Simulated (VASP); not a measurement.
# GW on BP

Wanted: how far GW moves the Kohn-Sham levels of BP. The cell is of the zinc-blende type, one of the forms listed for this formula. The start is a cell from a database of measured crystal structures.

Main program and level: VASP 6.6.1; PBE; plane waves and PAW (B_GW, P_GW), in the first sound run; inputs show where later runs differ.

This is a report of a sequence of runs, with most program output left out.

## (1) The starting structure

Symmetry: F-43m, No. 216, cubic system. The conventional cell has a = 4.538 Å, b = 4.538 Å, c = 4.538 Å, α = 90.00°, β = 90.00°, γ = 90.00°. B has 4 P at 1.97 Å nearest. P has 4 B at 1.97 Å nearest. Farther neighbours are not listed.

Coordinates:

```cif
data_structure
_symmetry_space_group_name_H-M 'F-43m'
_symmetry_Int_Tables_number 216
_cell_length_a 4.5380
_cell_length_b 4.5380
_cell_length_c 4.5380
_cell_angle_alpha 90.000
_cell_angle_beta 90.000
_cell_angle_gamma 90.000
_cell_volume 93.45
loop_
_atom_site_label
_atom_site_type_symbol
_atom_site_symmetry_multiplicity
_atom_site_Wyckoff_symbol
_atom_site_fract_x
_atom_site_fract_y
_atom_site_fract_z
_atom_site_occupancy
B1 B 4 a 0.00000 0.00000 0.00000 1
P1 P 4 d 0.25000 0.25000 0.75000 1
```

## (2) Ground state

The orbitals come from a self-consistent PBE run with a tight EDIFF and a narrow smearing. KPOINTS_OPT adds the bands along a path, which shows whether the mesh holds the band edges.

The input, INCAR:

```
SYSTEM = BP
PREC = Accurate
ENCUT = 340
EDIFF = 1E-08
NELM = 100
ISMEAR = 0
SIGMA = 0.01
LREAL = .FALSE.
ALGO = Normal
GGA = PE
NBANDS = 10
LORBIT = 11
LWAVE = .TRUE.
LCHARG = .FALSE.
KPAR = 8
```

The input, POSCAR:

```
BP
1.0
    0.0000000000      2.2690000000      2.2690000000
    2.2690000000      0.0000000000      2.2690000000
    2.2690000000      2.2690000000      0.0000000000
B P
1 1
Direct
    0.0000000000      0.0000000000      0.0000000000
    0.2500000000      0.2500000000      0.2500000000
```

The input, KPOINTS:

```
Automatic mesh
0
Gamma
6 6 6
0 0 0
```

The input, KPOINTS_OPT:

```
Line mode
12
Line-mode
Reciprocal
  0.00000000   0.00000000   0.00000000 GAMMA
  0.50000000   0.00000000   0.50000000 X

  0.50000000   0.00000000   0.50000000 X
  0.50000000   0.25000000   0.75000000 W

  0.50000000   0.25000000   0.75000000 W
  0.37500000   0.37500000   0.75000000 K

  0.37500000   0.37500000   0.75000000 K
  0.00000000   0.00000000   0.00000000 GAMMA

  0.00000000   0.00000000   0.00000000 GAMMA
  0.50000000   0.50000000   0.50000000 L

  0.50000000   0.50000000   0.50000000 L
  0.62500000   0.25000000   0.62500000 U

  0.62500000   0.25000000   0.62500000 U
  0.50000000   0.25000000   0.75000000 W

  0.50000000   0.25000000   0.75000000 W
  0.50000000   0.50000000   0.50000000 L

  0.50000000   0.50000000   0.50000000 L
  0.37500000   0.37500000   0.75000000 K

  0.62500000   0.25000000   0.62500000 U
  0.50000000   0.00000000   0.50000000 X
```

The projector-augmented-wave data sets are B_GW and P_GW (PBE family, release 64).

On the command line:

```sh
$ mpirun -np 8 vasp_std
```

Elapsed: 6.6 s, on 8 MPI ranks of Intel Xeon Platinum 8488C (Sapphire Rapids), shared host; peak memory 0.92 GiB.

This step gave:

```yaml
free_energy_toten: -12.89 eV
fermi_energy: 7.211 eV
pressure: 0.6301 GPa
least_gap_on_mesh_and_path: 1.235 eV
least_direct_gap_on_mesh_and_path: 3.401 eV
```

The highest empty bands on the path are converged less tightly, to about 0.1 eV. Electronic bands along the path, in eV, zero at the valence-band top; v1 is the highest filled band, c1 the lowest empty one:

| point | v3 | v2 | v1 | c1 | c2 | c3 | c4 |
| --- | --- | --- | --- | --- | --- | --- | --- |
| Γ | 0.00 | 0.00 | 0.00 | 3.40 | 3.40 | 3.40 | 7.37 |
| 0.45 of the way | -3.19 | -2.48 | -2.48 | 1.97 | 5.47 | 7.20 | 7.20 |
| X | -8.59 | -4.11 | -4.11 | 1.33 | 1.66 | 12.08 | 12.08 |
| 0.45 of the way | -8.40 | -4.82 | -4.76 | 2.65 | 3.10 | 10.50 | 11.27 |
| W | -8.06 | -5.67 | -5.47 | 5.33 | 6.76 | 7.24 | 7.44 |
| 0.55 of the way | -8.12 | -6.09 | -4.29 | 3.32 | 6.08 | 8.64 | 9.46 |
| K | -8.17 | -6.22 | -3.50 | 2.14 | 6.00 | 9.71 | 10.60 |
| 0.55 of the way | -4.42 | -3.45 | -0.88 | 4.63 | 4.79 | 5.81 | 8.30 |
| Γ | 0.00 | 0.00 | 0.00 | 3.40 | 3.40 | 3.40 | 7.37 |
| 0.45 of the way | -4.30 | -1.00 | -1.00 | 4.02 | 4.67 | 4.67 | 9.39 |
| L | -9.04 | -1.76 | -1.76 | 3.77 | 4.71 | 4.71 | 10.14 |
| 0.45 of the way | -8.66 | -3.88 | -2.44 | 3.41 | 6.28 | 6.38 | 9.97 |
| U | -8.17 | -6.22 | -3.50 | 2.14 | 6.00 | 9.71 | 10.60 |
| 0.45 of the way | -8.12 | -6.09 | -4.29 | 3.32 | 6.08 | 8.64 | 9.46 |
| W | -8.06 | -5.67 | -5.47 | 5.33 | 6.76 | 7.24 | 7.44 |
| 0.45 of the way | -8.36 | -4.82 | -3.34 | 4.25 | 5.32 | 8.75 | 9.57 |
| L | -9.04 | -1.76 | -1.76 | 3.77 | 4.71 | 4.71 | 10.14 |
| 0.55 of the way | -8.51 | -4.51 | -2.66 | 3.15 | 6.86 | 7.09 | 9.41 |
| K | -8.17 | -6.22 | -3.50 | 2.14 | 6.00 | 9.71 | 10.60 |
| jump to U | -8.17 | -6.22 | -3.50 | 2.14 | 6.00 | 9.71 | 10.60 |
| 0.55 of the way | -8.49 | -4.93 | -3.98 | 1.60 | 2.77 | 11.46 | 11.71 |
| X | -8.59 | -4.11 | -4.11 | 1.33 | 1.66 | 12.08 | 12.08 |

Of the projections kept (B, P), the largest for each band there; the rest of the weight can lie on other orbitals:

| point | v3 | v2 | v1 | c1 | c2 | c3 | c4 |
| --- | --- | --- | --- | --- | --- | --- | --- |
| Γ | P 0.54 | P 0.54 | P 0.54 | P 0.74 | P 0.74 | P 0.74 | B 0.52 |
| X | B 0.56 | P 0.59 | P 0.59 | P 0.57 | P 0.75 | P 0.54 | P 0.54 |
| W | B 0.60 | P 0.67 | P 0.56 | B 0.58 | P 1.00 | B 0.55 | P 0.70 |
| K | B 0.57 | P 0.62 | P 0.59 | P 0.64 | P 0.61 | P 0.59 | P 0.62 |
| Γ | P 0.54 | P 0.54 | P 0.54 | P 0.74 | P 0.74 | P 0.74 | B 0.52 |
| L | P 0.53 | P 0.58 | P 0.58 | P 0.60 | P 0.72 | P 0.72 | B 0.73 |

The cell has a gap of 1.23 eV on mesh and path.

## (3) Empty bands

The next step needs empty bands that the ground-state run didn't converge, so the Hamiltonian is diagonalised exactly for NBANDS bands, in a single step. LOPTICS writes the k-derivatives of the orbitals (WAVEDER), which give the long-wavelength limit of the screening.

The input, INCAR:

```
SYSTEM = BP
PREC = Accurate
ENCUT = 340
ISMEAR = 0
SIGMA = 0.01
LREAL = .FALSE.
GGA = PE
NBANDS = 56
ALGO = Exact
NELM = 1
LWAVE = .TRUE.
LCHARG = .FALSE.
LOPTICS = .TRUE.
NEDOS = 1000
CSHIFT = 0.1
```

POSCAR is that of step 2.

KPOINTS is that of step 2.

On the command line:

```sh
$ mpirun -np 8 vasp_std
```

It took 5.6 s on 8 MPI ranks; peak memory 0.84 GiB; 10 s of CPU time.

The gap is read on the k-mesh alone, so it is an upper bound where the band edges lie off the mesh.

A gap read on the k-mesh alone can miss the band edges.

Numbers from this step:

* gap on the k-mesh: 1.332 eV
* least direct gap on the k-mesh: 3.401 eV

WAVECAR now holds 56 bands for 8 electrons. Its independent-particle dielectric tensor has xx, yy, zz = 10.7, 10.7, 10.7 on this mesh, which isn't tested for convergence in mesh or bands and lacks local fields.

## (4) G0W0, ENCUTGW 100, bands in the sums 56

This step: G0W0 on PBE; plane waves and PAW (B_GW, P_GW) (VASP 6.6.1).

One pass of GW corrects the levels to first order, with G and W from the starting orbitals.

The input, INCAR:

```
SYSTEM = BP
PREC = Accurate
ENCUT = 340
ISMEAR = 0
SIGMA = 0.01
LREAL = .FALSE.
GGA = PE
NBANDS = 56
ALGO = EVGW0
NELMGW = 1
ENCUTGW = 100
NOMEGA = 48
PRECFOCK = Fast
NBANDSGW = 16
LWAVE = .FALSE.
LCHARG = .FALSE.
```

POSCAR is that of step 3.

KPOINTS is that of step 3.

On the command line:

```sh
$ mpirun -np 8 vasp_std
```

Run time: 22 s. Hardware: 8 MPI ranks; peak memory 1.1 GiB.

Numbers from this step:

| Quantity | Value |
| --- | --- |
| quasiparticle gap on the mesh | 1.883 eV |
| smallest direct quasiparticle gap on the mesh | 4.233 eV |
| gap of the starting orbitals on the mesh | 1.332 eV |

GW takes the gap from 1.332 to 1.883 eV. The mesh misses a band edge: at the starting level the path gave a gap 0.10 eV smaller. The value holds for 56 bands, ENCUTGW = 100 eV and this mesh, and isn't shown to be converged in them.

## (5) Empty bands

This step: PBE; plane waves and PAW (B_GW, P_GW) (VASP 6.6.1).

The empty bands are made again, for the run that follows.

The input, INCAR:

```
SYSTEM = BP
PREC = Accurate
ENCUT = 340
ISMEAR = 0
SIGMA = 0.01
LREAL = .FALSE.
GGA = PE
NBANDS = 88
ALGO = Exact
NELM = 1
LWAVE = .TRUE.
LCHARG = .FALSE.
LOPTICS = .TRUE.
NEDOS = 1000
CSHIFT = 0.1
```

POSCAR is that of step 4.

KPOINTS is that of step 4.

On the command line:

```sh
$ mpirun -np 8 vasp_std
```

Elapsed: 5.8 s, on 8 MPI ranks; peak memory 0.87 GiB.

WAVECAR now holds 88 bands for 8 electrons.

## (6) G0W0, ENCUTGW 140, bands in the sums 88

This step: G0W0 on PBE; plane waves and PAW (B_GW, P_GW) (VASP 6.6.1).

ENCUTGW rises to 140 eV and the bands with it, to about the number of plane waves under that cutoff.

The input, INCAR:

```
SYSTEM = BP
PREC = Accurate
ENCUT = 340
ISMEAR = 0
SIGMA = 0.01
LREAL = .FALSE.
GGA = PE
NBANDS = 88
ALGO = EVGW0
NELMGW = 1
ENCUTGW = 140
NOMEGA = 48
PRECFOCK = Fast
NBANDSGW = 16
LWAVE = .FALSE.
LCHARG = .FALSE.
```

POSCAR is that of step 5.

KPOINTS is that of step 5.

On the command line:

```sh
$ mpirun -np 8 vasp_std
```

It took 32 s on 8 MPI ranks; peak memory 1.2 GiB.

The gap is now 1.971 eV, +88 meV against the GW run before. The mesh misses a band edge: at the starting level the path gave a gap 0.10 eV smaller.

## (7) Empty bands

This step: PBE; plane waves and PAW (B_GW, P_GW) (VASP 6.6.1).

The input, INCAR:

```
SYSTEM = BP
PREC = Accurate
ENCUT = 340
ISMEAR = 0
SIGMA = 0.01
LREAL = .FALSE.
GGA = PE
NBANDS = 136
ALGO = Exact
NELM = 1
LWAVE = .TRUE.
LCHARG = .FALSE.
LOPTICS = .TRUE.
NEDOS = 1000
CSHIFT = 0.1
```

POSCAR is that of step 6.

KPOINTS is that of step 6.

On the command line:

```sh
$ mpirun -np 8 vasp_std
```

The job ended after 5.6 s (8 MPI ranks; peak memory 0.83 GiB; 11 s of CPU time).

WAVECAR now holds 136 bands for 8 electrons.

## (8) G0W0, ENCUTGW 180, bands in the sums 136

This step: G0W0 on PBE; plane waves and PAW (B_GW, P_GW) (VASP 6.6.1).

ENCUTGW rises to 180 eV and the bands with it, to about the number of plane waves under that cutoff.

The input, INCAR:

```
SYSTEM = BP
PREC = Accurate
ENCUT = 340
ISMEAR = 0
SIGMA = 0.01
LREAL = .FALSE.
GGA = PE
NBANDS = 136
ALGO = EVGW0
NELMGW = 1
ENCUTGW = 180
NOMEGA = 48
PRECFOCK = Fast
NBANDSGW = 16
LWAVE = .FALSE.
LCHARG = .FALSE.
```

POSCAR is that of step 7.

KPOINTS is that of step 7.

On the command line:

```sh
$ mpirun -np 8 vasp_std
```

The job ended after 42 s (8 MPI ranks; peak memory 1.4 GiB; 4.9 min of CPU time).

The gap is now 2.022 eV, +52 meV against the GW run before. The mesh misses a band edge: at the starting level the path gave a gap 0.10 eV smaller.

## (9) Empty bands

This step: PBE; plane waves and PAW (B_GW, P_GW) (VASP 6.6.1).

The input, INCAR:

```
SYSTEM = BP
PREC = Accurate
ENCUT = 340
ISMEAR = 0
SIGMA = 0.01
LREAL = .FALSE.
GGA = PE
NBANDS = 176
ALGO = Exact
NELM = 1
LWAVE = .TRUE.
LCHARG = .FALSE.
LOPTICS = .TRUE.
NEDOS = 1000
CSHIFT = 0.1
```

POSCAR is that of step 8.

KPOINTS is that of step 8.

On the command line:

```sh
$ mpirun -np 8 vasp_std
```

Elapsed: 6 s, on 8 MPI ranks; peak memory 0.84 GiB.

WAVECAR now holds 176 bands for 8 electrons.

## (10) G0W0, ENCUTGW 220, bands in the sums 176

This step: G0W0 on PBE; plane waves and PAW (B_GW, P_GW) (VASP 6.6.1).

ENCUTGW rises to 220 eV and the bands with it, to about the number of plane waves under that cutoff.

The input, INCAR:

```
SYSTEM = BP
PREC = Accurate
ENCUT = 340
ISMEAR = 0
SIGMA = 0.01
LREAL = .FALSE.
GGA = PE
NBANDS = 176
ALGO = EVGW0
NELMGW = 1
ENCUTGW = 220
NOMEGA = 48
PRECFOCK = Fast
NBANDSGW = 16
LWAVE = .FALSE.
LCHARG = .FALSE.
```

POSCAR is that of step 9.

KPOINTS is that of step 9.

On the command line:

```sh
$ mpirun -np 8 vasp_std
```

Elapsed: 60 s, on 8 MPI ranks; peak memory 1.7 GiB; 7.4 min of CPU time.

The gap is now 2.049 eV, +27 meV against the GW run before. The mesh misses a band edge: at the starting level the path gave a gap 0.10 eV smaller.

## (11) G0W0, one more run

A run with a slip in its input follows, to show how it looks in the output.

INCAR, as its differences from that of step 10:

```diff
@@ -10,3 +10,3 @@
 NELMGW = 1
-ENCUTGW = 220
+ENCUTGW = 15
 NOMEGA = 48
```

POSCAR is that of step 10.

KPOINTS is that of step 10.

On the command line:

```sh
$ mpirun -np 8 vasp_std
```

The job ended after 34 s (8 MPI ranks; peak memory 1.4 GiB).

Convergence was reached, but on settings outside the sound range, so the numbers are no properties of the crystal.

The fault in the input: response cutoff far too low (ENCUTGW = 15). 

## (12) Summary

This step: GW series: G0W0 on PBE; plane waves and PAW (VASP 6.6.1).

Derived from the runs above.

This step gave:

| Quantity | Value |
| --- | --- |
| gap extrapolated to a complete basis | 2.131 eV |
| direct gap extrapolated to a complete basis | 4.399 eV |

Cost is wall time times ranks on a shared host, with the step that makes the empty bands. GW runs:

| level | bands | ENCUTGW (eV) | NOMEGA | k mesh | starting gap (eV) | quasiparticle gap (eV) | direct gap (eV) | cost (core minutes) |
| --- | --- | --- | --- | --- | --- | --- | --- | --- |
| G0W0 | 56 | 100 | 48 | 6x6x6 | 1.332 | 1.883 | 4.233 | 3.68 |
| G0W0 | 88 | 140 | 48 | 6x6x6 | 1.332 | 1.97 | 4.293 | 5.04 |
| G0W0 | 136 | 180 | 48 | 6x6x6 | 1.332 | 2.022 | 4.328 | 6.35 |
| G0W0 | 176 | 220 | 48 | 6x6x6 | 1.332 | 2.049 | 4.345 | 8.8 |

## (13) Results

```yaml
g0w0_on_pbe_176_bands_encutgw_220_ev_nomega_48_mesh_6x6x6: 1.332 → 2.049 eV
g0w0_on_pbe_56_bands_encutgw_100_ev_nomega_48_mesh_6x6x6: 1.332 → 1.883 eV
gap_at_a_complete_basis_linear_in_encutgw_minus_3_over_2: 2.13 eV
```

What this shows: G0W0 gives a quasiparticle gap of 2.049 eV on the mesh, 0.72 eV over the PBE gap on the same mesh. On mesh and path the starting valence top lies at Γ and the conduction bottom at (0.409, 0, 0.409), so the starting gap is indirect. The GW mesh misses an edge: at the starting level the gap along the path is 0.10 eV smaller, and with that offset the quasiparticle gap would be about 1.95 eV. The steps of the series move the gap by +88, +52, +27 meV; the last costs 1.4 times the one before. The last step lies within a tolerance of 30 meV, picked for this account, and the last two together move the gap by +79 meV. Extrapolated from the last three points to a complete basis, the gap is 2.13 eV, +82 meV from the dearest run. The extrapolation removes the error of the response basis alone, at this mesh, ENCUT and data set. Not tabulated here, as repeats of values shown or as unfit to read for their mesh, reference level or band range: eps2 curves (empty bands); eps1 curves and static values (empty bands); gaps (empty bands). The run with response cutoff far too low isn't used: the response function can't resolve the local fields. It gave 1.721 eV for the quasiparticle gap on the mesh, against 1.883 eV in the first run without the slip.

[Lines on the potential files, build, host, timing and source positions are cut from VASP's logs without a mark.]

[Logs are printed without paths, hosts, clocks, repeated set-up lines and the standing remarks that a program may print on its own settings, such as how far it seeks lower states.]

[Hosts, paths, dates, database ids (printed as entryN), source tags and the programs' standing remarks are cut or masked in the printed files.]

[Pressures printed for these runs are not shown converged in the cutoff: they can be off by several GPa and have the wrong sign.]

[In band tables of VASP the shares of atoms and orbitals are scaled to a sum of 1 inside the atoms' spheres.]
